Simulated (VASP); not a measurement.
# BaTiO3 (Amm2) in VASP: a series of runs, part 2 of 2

VASP 6.6.1. The steps go on from the part before.

**4. Single point, HSE06 (strain +2.0%)**

Contents of POSCAR:

```
BaTiO3
1.0
    4.0652100000      0.0000000000      0.0000000000
    0.0000000000      2.8936380000      2.9020530000
    0.0000000000     -2.8936380000      2.9020530000
Ba Ti O
1 1 3
Direct
    0.0000000000      0.0145380597      0.0145380597
    0.5000000000      0.5288834529      0.5288834529
    0.0000000000      0.4895681477      0.4895681477
    0.5000000000      0.4911432341      0.9727471055
    0.5000000000      0.9727471055      0.4911432341
```

Contents of INCAR.step1:

```
SYSTEM = BaTiO3
PREC = Accurate ; ENCUT = 520
EDIFF = 1E-5 ; ISMEAR = 0
SIGMA = 0.01 ; LREAL = .FALSE.
LASPH = .TRUE. ; NELM = 80
ALGO = Normal ; ISIF = 2
LWAVE = .TRUE. ; LCHARG = .FALSE.
GGA = PE ; NBANDS = 28
LUSENCCL = .FALSE.
```

Contents of INCAR.step2:

```
SYSTEM = BaTiO3
PREC = Accurate ; ENCUT = 520
EDIFF = 1E-6 ; ISMEAR = 0
SIGMA = 0.01 ; LREAL = .FALSE.
LASPH = .TRUE. ; NELM = 80
ALGO = Normal ; ISIF = 2
LWAVE = .FALSE. ; LCHARG = .FALSE.
GGA = PE ; LHFCALC = .TRUE.
HFSCREEN = 0.2079 ; PRECFOCK = Fast
ISTART = 1 ; NBANDS = 28
LUSENCCL = .FALSE.
```

Contents of KPOINTS:

```
regular mesh
0
G
  4 4 4
  0 0 0
```

Potentials or basis: VASP PAW PBE potentials, release 64 (Ba_sv, Ti_sv, O).

On the command line:

```console
cat potpaw_PBE.64/Ba_sv/POTCAR potpaw_PBE.64/Ti_sv/POTCAR potpaw_PBE.64/O/POTCAR > POTCAR
cp INCAR.step1 INCAR
mpirun -np 1 vasp_std > vasp.out
cp INCAR.step2 INCAR
mpirun -np 1 vasp_std > vasp.out
```

OUTCAR:

```text
SYSTEM = BaTiO3
   PREC = Accurate
   ENCUT = 520
   EDIFF = 1E-6
   ISMEAR = 0
   LREAL = .FALSE.
   LASPH = .TRUE.
   NELM = 80
   ISIF = 2
   GGA = PE
   LHFCALC = .TRUE.
   HFSCREEN = 0.2079
   PRECFOCK = Fast
   ISTART = 1

 ion  position               nearest neighbor table
   1  0.000  0.015  0.015-   3 2.76   4 2.82   5 2.82   4 2.82   5 2.82   3 2.90   3 2.90   5 2.96
                             4 2.96   5 2.96   4 2.96   3 3.05   2 3.48   2 3.48   2 3.54   2 3.54
   2  0.500  0.529  0.529-   4 1.83   5 1.83   3 2.05   3 2.05   5 2.28   4 2.28   1 3.48   1 3.48
                             1 3.54   1 3.54   1 3.54   1 3.54   1 3.61   1 3.61
   3  0.000  0.490  0.490-   2 2.05   2 2.05   1 2.76   1 2.90   1 2.90   1 3.05
   4  0.500  0.491  0.973-   2 1.83   2 2.28   1 2.82   1 2.82   1 2.96   1 2.96
   5  0.500  0.973  0.491-   2 1.83   2 2.28   1 2.82   1 2.82   1 2.96   1 2.96

  LATTYP: Found a base centered orthorhombic cell.
 ALAT       =     5.7872760000
 B/A-ratio  =     1.0029081039
 C/A-ratio  =     0.7024392823

  Lattice vectors:

 A1 = (   0.0000000000,   2.8936380000,  -2.9020530000)
 A2 = (   0.0000000000,   2.8936380000,   2.9020530000)
 A3 = (   4.0652100000,   0.0000000000,   0.0000000000)

Analysis of symmetry for initial positions (statically):
=====================================================================
 Subroutine PRICEL returns:
 Original cell was already a primitive cell.

 Routine SETGRP: Setting up the symmetry group for a
 base centered orthorhombic supercell.

 Subroutine GETGRP returns: Found  4 space group operations
 (whereof  4 operations were pure point group operations)
 out of a pool of  8 trial point group operations.

The static configuration has the point symmetry C_2v.

Analysis of symmetry for dynamics (positions and initial velocities):
=====================================================================
 Subroutine PRICEL returns:
 Original cell was already a primitive cell.

 Routine SETGRP: Setting up the symmetry group for a
 base centered orthorhombic supercell.

 Subroutine GETGRP returns: Found  4 space group operations
 (whereof  4 operations were pure point group operations)
 out of a pool of  8 trial point group operations.

The dynamic configuration has the point symmetry C_2v.

 Subroutine INISYM returns: Found  4 space group operations
 (whereof  4 operations are pure point group operations),
 and found     1 'primitive' translations

----------------------------------------------------------------------------------------

                                     Primitive cell

  volume of cell :      68.2751

  direct lattice vectors                    reciprocal lattice vectors
     4.065210000  0.000000000  0.000000000     0.245989752  0.000000000 -0.000000000
     0.000000000  2.893638000  2.902053000    -0.000000000  0.172792865  0.172291822
     0.000000000 -2.893638000  2.902053000     0.000000000 -0.172792865  0.172291822

  length of vectors
     4.065210000  4.098176728  4.098176728     0.245989752  0.244011980  0.244011980

  position of ions in fractional coordinates (direct lattice)
     0.000000000  0.014538060  0.014538060
     0.500000000  0.528883453  0.528883453
     0.000000000  0.489568148  0.489568148
     0.500000000  0.491143234  0.972747105
     0.500000000  0.972747105  0.491143234
[... 59 lines left out ...]
   number of dos      NEDOS =    301   number of ions     NIONS =      5
   total plane-waves  NPLWV =  27000
   dimension x,y,z NGX =    30 NGY =   30 NGZ =   30
   dimension x,y,z NGXF=    60 NGYF=   60 NGZF=   60
   ions per type =               1   1   3
   NGX,Y,Z   is equivalent  to a cutoff of  12.27, 12.17, 12.17 a.u.
   NGXF,Y,Z  is equivalent  to a cutoff of  24.54, 24.34, 24.34 a.u.
 SYSTEM =  BaTiO3
   PREC   = accura    normal or accurate (medium, high low for compatibility)
   ISTART =      1    job   : 0-new  1-cont  2-samecut
   ICHARG =      0    charge: 1-file 2-atom 10-const
   ISPIN  =      1    spin polarized calculation?
   LNONCOLLINEAR =      F non collinear calculations
   LSORBIT =      F    spin-orbit coupling
   LASPH  =      T    aspherical Exc in radial PAW
   ENCUT  =  520.0 eV  38.22 Ry    6.18 a.u.   7.56  7.62  7.62*2*pi/ulx,y,z
   NELM   =     80;   NELMIN=  2; NELMDL=  0     # of ELM steps
   EDIFF  = 0.1E-05   stopping-criterion for ELM
   LREAL  =      F    real-space projection
   EDIFFG = 0.1E-04   stopping-criterion for IOM
   NSW    =      0    number of steps for IOM
   IBRION =     -1    ionic relax: 0-MD 1-quasi-New 2-CG
   NFREE  =      0    steps in history (QN), initial steepest desc. (CG)
   ISIF   =      2    stress and relaxation
   ISYM   =      3    0-nonsym 1-usesym 2-fastsym
   POTIM  = 0.5000    time-step for ionic-motion
   TEBEG  =    0.0;   TEEND  =   0.0 temperature during run
   PSTRESS=    0.0 pullay stress
   NELECT =      40.0000    total number of electrons
   NUPDOWN=      -1.0000    fix difference up-down
   EMIN   =  10.00;   EMAX   =-10.00  energy-range for DOS
   EFERMI =   0.00;   METHOD = LEGACY
   ISMEAR =     0;   SIGMA  =   0.01  broadening in eV -4-tet -1-fermi 0-gaus
   EFERMI_NEDOS =   21; number of points for ismear=-14 and -15
   IALGO  =     38    algorithm
   IMIX   =      1    mixing-type and parameters
     AMIX     =   0.40;   BMIX     =  1.00
     AMIX_MAG =   1.60;   BMIX_MAG =  1.00
  volume/ion in A,a.u.               =      13.66        92.15
  Fermi-wavevector in a.u.,A,eV,Ry     =   1.369853  2.588647 25.531298  1.876497
  Thomas-Fermi vector in A             =   2.495691
   LORBIT       =      0    0 simple, 1 ext, 2 COOP (PROOUT), +10 PAW based schemes
   GGA     = PE    functional components
   LHFCALC =     T    Hartree Fock is set to
   PRECFOCK=fast      Normal, Fast or Accurate (Low or Medium for compatibility)
   ENCUT4O =  -1.0   cutoff for four orbital integrals eV
   NKREDX  =     1    reduce k-point grid by
   NKREDY  =     1    reduce k-point grid by
   NKREDZ  =     1    reduce k-point grid by
   AEXX    =    0.2500 exact exchange contribution
   HFSCREEN=    0.2079 screening length (either q_TF or 0.3 A-1)
   HFSCREENC=   0.2079 screening length for correlation (either q_TF or 0.3 A-1)
   ENCUTFOCK=  -1.0 apply spherical cutoff to Coloumb kernel
   IVDW    =     0    specifies the selected vdW correction
   LEPSILON=     F    determine dielectric tensor
   LRPA    =     F    only Hartree local field effects (RPA)
 non-spin polarized calculation
 Gauss-broadening in eV      SIGMA  =   0.01
  energy-cutoff  :      520.00
  volume of cell :       68.28
 maximum number of plane-waves:      1856
  NGX = 18; NGY = 18; NGZ = 18

 number of electron      40.0000002 magnetization

 Free energy of the ion-electron system (eV)
  ---------------------------------------------------
  ext. energy  EPLUGINS =         0.00000000
  ---------------------------------------------------
  free energy    TOTEN  =       -48.39474770 eV

  energy without entropy =      -48.39474770  energy(sigma->0) =      -48.39474770

 E-fermi :   2.5452     XC(G=0):  -8.9665

 val. band max:        2.3396330070   @ k =   0.5000   0.5000   0.5000
 cond. band min:       6.2167112840   @ k =   0.0000   0.0000   0.0000
 fundamental gap:      3.8770782770
 Fermi energy:         2.5451616368

 k-point     1 :       0.0000    0.0000    0.0000
  band No.  band energies     occupation
      1     -58.3952      2.00000
      2     -33.0396      2.00000
      3     -33.0353      2.00000
      4     -32.9085      2.00000
      5     -24.0340      2.00000
      6     -16.0497      2.00000
[... 640 lines left out ...]
     27      11.6533      0.00000
     28      11.9845      0.00000

------------------------ aborting loop because EDIFF is reached ----------------------------------------

  FORCE on cell =-STRESS in cart. coord.  units (eV):
  Direction    XX          YY          ZZ          XY          YZ          ZX
  --------------------------------------------------------------------------------------
  -------------------------------------------------------------------------------------
  Total       -3.5686609     -2.0665976     -1.2966446      0.0000000      0.0000000      0.0000000
  in kB      -83.7439325    -48.4957840    -30.4276916      0.0000000      0.0000000      0.0000000
  external PRESSURE =     -54.2224694 kB  Pullay stress =       0.0000000 kB

 VOLUME and BASIS-vectors are now :
 -----------------------------------------------------------------------------
  energy-cutoff  :      520.00
  volume of cell :       68.28
      direct lattice vectors                 reciprocal lattice vectors
     4.065210000  0.000000000  0.000000000     0.245989752  0.000000000 -0.000000000
     0.000000000  2.893638000  2.902053000    -0.000000000  0.172792865  0.172291822
     0.000000000 -2.893638000  2.902053000     0.000000000 -0.172792865  0.172291822

 POSITION                                       TOTAL-FORCE (eV/Angst)
 -----------------------------------------------------------------------------------
      0.00000      0.00000      0.08438         0.000000      0.000000     -0.116125
      2.03261      0.00000      3.06970         0.000000      0.000000      0.110490
      0.00000      0.00000      2.84151         0.000000      0.000000      0.063918
      2.03261     -1.39359      4.24829         0.000000      0.104364     -0.029141
      2.03261      1.39359      4.24829         0.000000     -0.104364     -0.029141
 -----------------------------------------------------------------------------------
    total drift:                               -0.000000     -0.000003      0.003127

  FREE ENERGIE OF THE ION-ELECTRON SYSTEM (eV)
  ---------------------------------------------------
  free  energy   TOTEN  =       -48.3947476962 eV

  energy  without entropy=      -48.3947476962  energy(sigma->0) =      -48.39474770
```

Run time: 5.7 min. Hardware: 1 × NVIDIA H100 80GB with 1 thread of AMD EPYC 7R13 (Zen 3), shared host; peak memory 1.2 GiB.

Results:

```yaml
Free_energy: -48.3947 eV
Pressure: -5.4 GPa
Largest_force: 0.116 eV/Å
Band_gap_on_the_k_mesh: 3.88 eV (least direct gap 4.45 eV)
```

Forces on the atoms (eV/Å):
```
Ba   0.000  0.000 -0.116
Ti   0.000  0.000  0.110
O    0.000  0.000  0.064
O    0.000  0.104 -0.029
O    0.000 -0.104 -0.029
```

Caveat: the cell differs from its parent crystal (strain +2.0%); the stress differs along the axes, from -8 to -3 GPa; the PAW data sets were made with another functional, which shifts forces and pressure a little; spin-orbit coupling is left out, which moves the levels of the heavy elements. A k mesh can miss the band edges.

**5. Overview**

| level | potentials or basis | cell | grid for exact exchange (PRECFOCK) | share of exact exchange | screening parameter | gap on the mesh (eV) | pressure (GPa) | largest force (eV/Å) |
| --- | --- | --- | --- | --- | --- | --- | --- | --- |
| LDA | VASP PAW LDA potentials, release 64 (Ba_sv, Ti_sv, O) | a = 3.986, b = 4.018, c = 4.018 Å, angles 89.8, 90.0, 90.0°, 5 atoms, atomic positions A | - | - | - | 2.12 | -4.2 | 0.08 |
| LDA | VASP PAW LDA potentials, release 64 (Ba_sv, Ti_sv, O) | a = 4.065, b = 4.098, c = 4.098 Å, angles 89.8, 90.0, 90.0°, 5 atoms, atomic positions B | - | - | - | 2.33 | -10.0 | 0.13 |
| HSE06 | VASP PAW PBE potentials, release 64 (Ba_sv, Ti_sv, O) | a = 4.065, b = 4.098, c = 4.098 Å, angles 89.8, 90.0, 90.0°, 5 atoms, atomic positions B | Fast | 0.25 | 0.2079 1/Å | 3.88 | -5.4 | 0.12 |

Alike in all rows: task single point; no spin polarisation; k mesh 4 × 4 × 4; cutoff (eV) 520; smearing gaussian 0.01 eV.

Caveats: spin-orbit coupling is left out, which moves the levels of the heavy elements; the cell stands under tension (at least some runs); the stress differs along the axes, from -13 to -8 GPa (at least some runs); the stress differs along the axes, from -8 to -3 GPa (at least some runs); the PAW data sets were made with another functional, which shifts forces and pressure a little (at least some runs).

Total energies depend on the potentials used, so only differences within one code and one set of settings carry meaning.
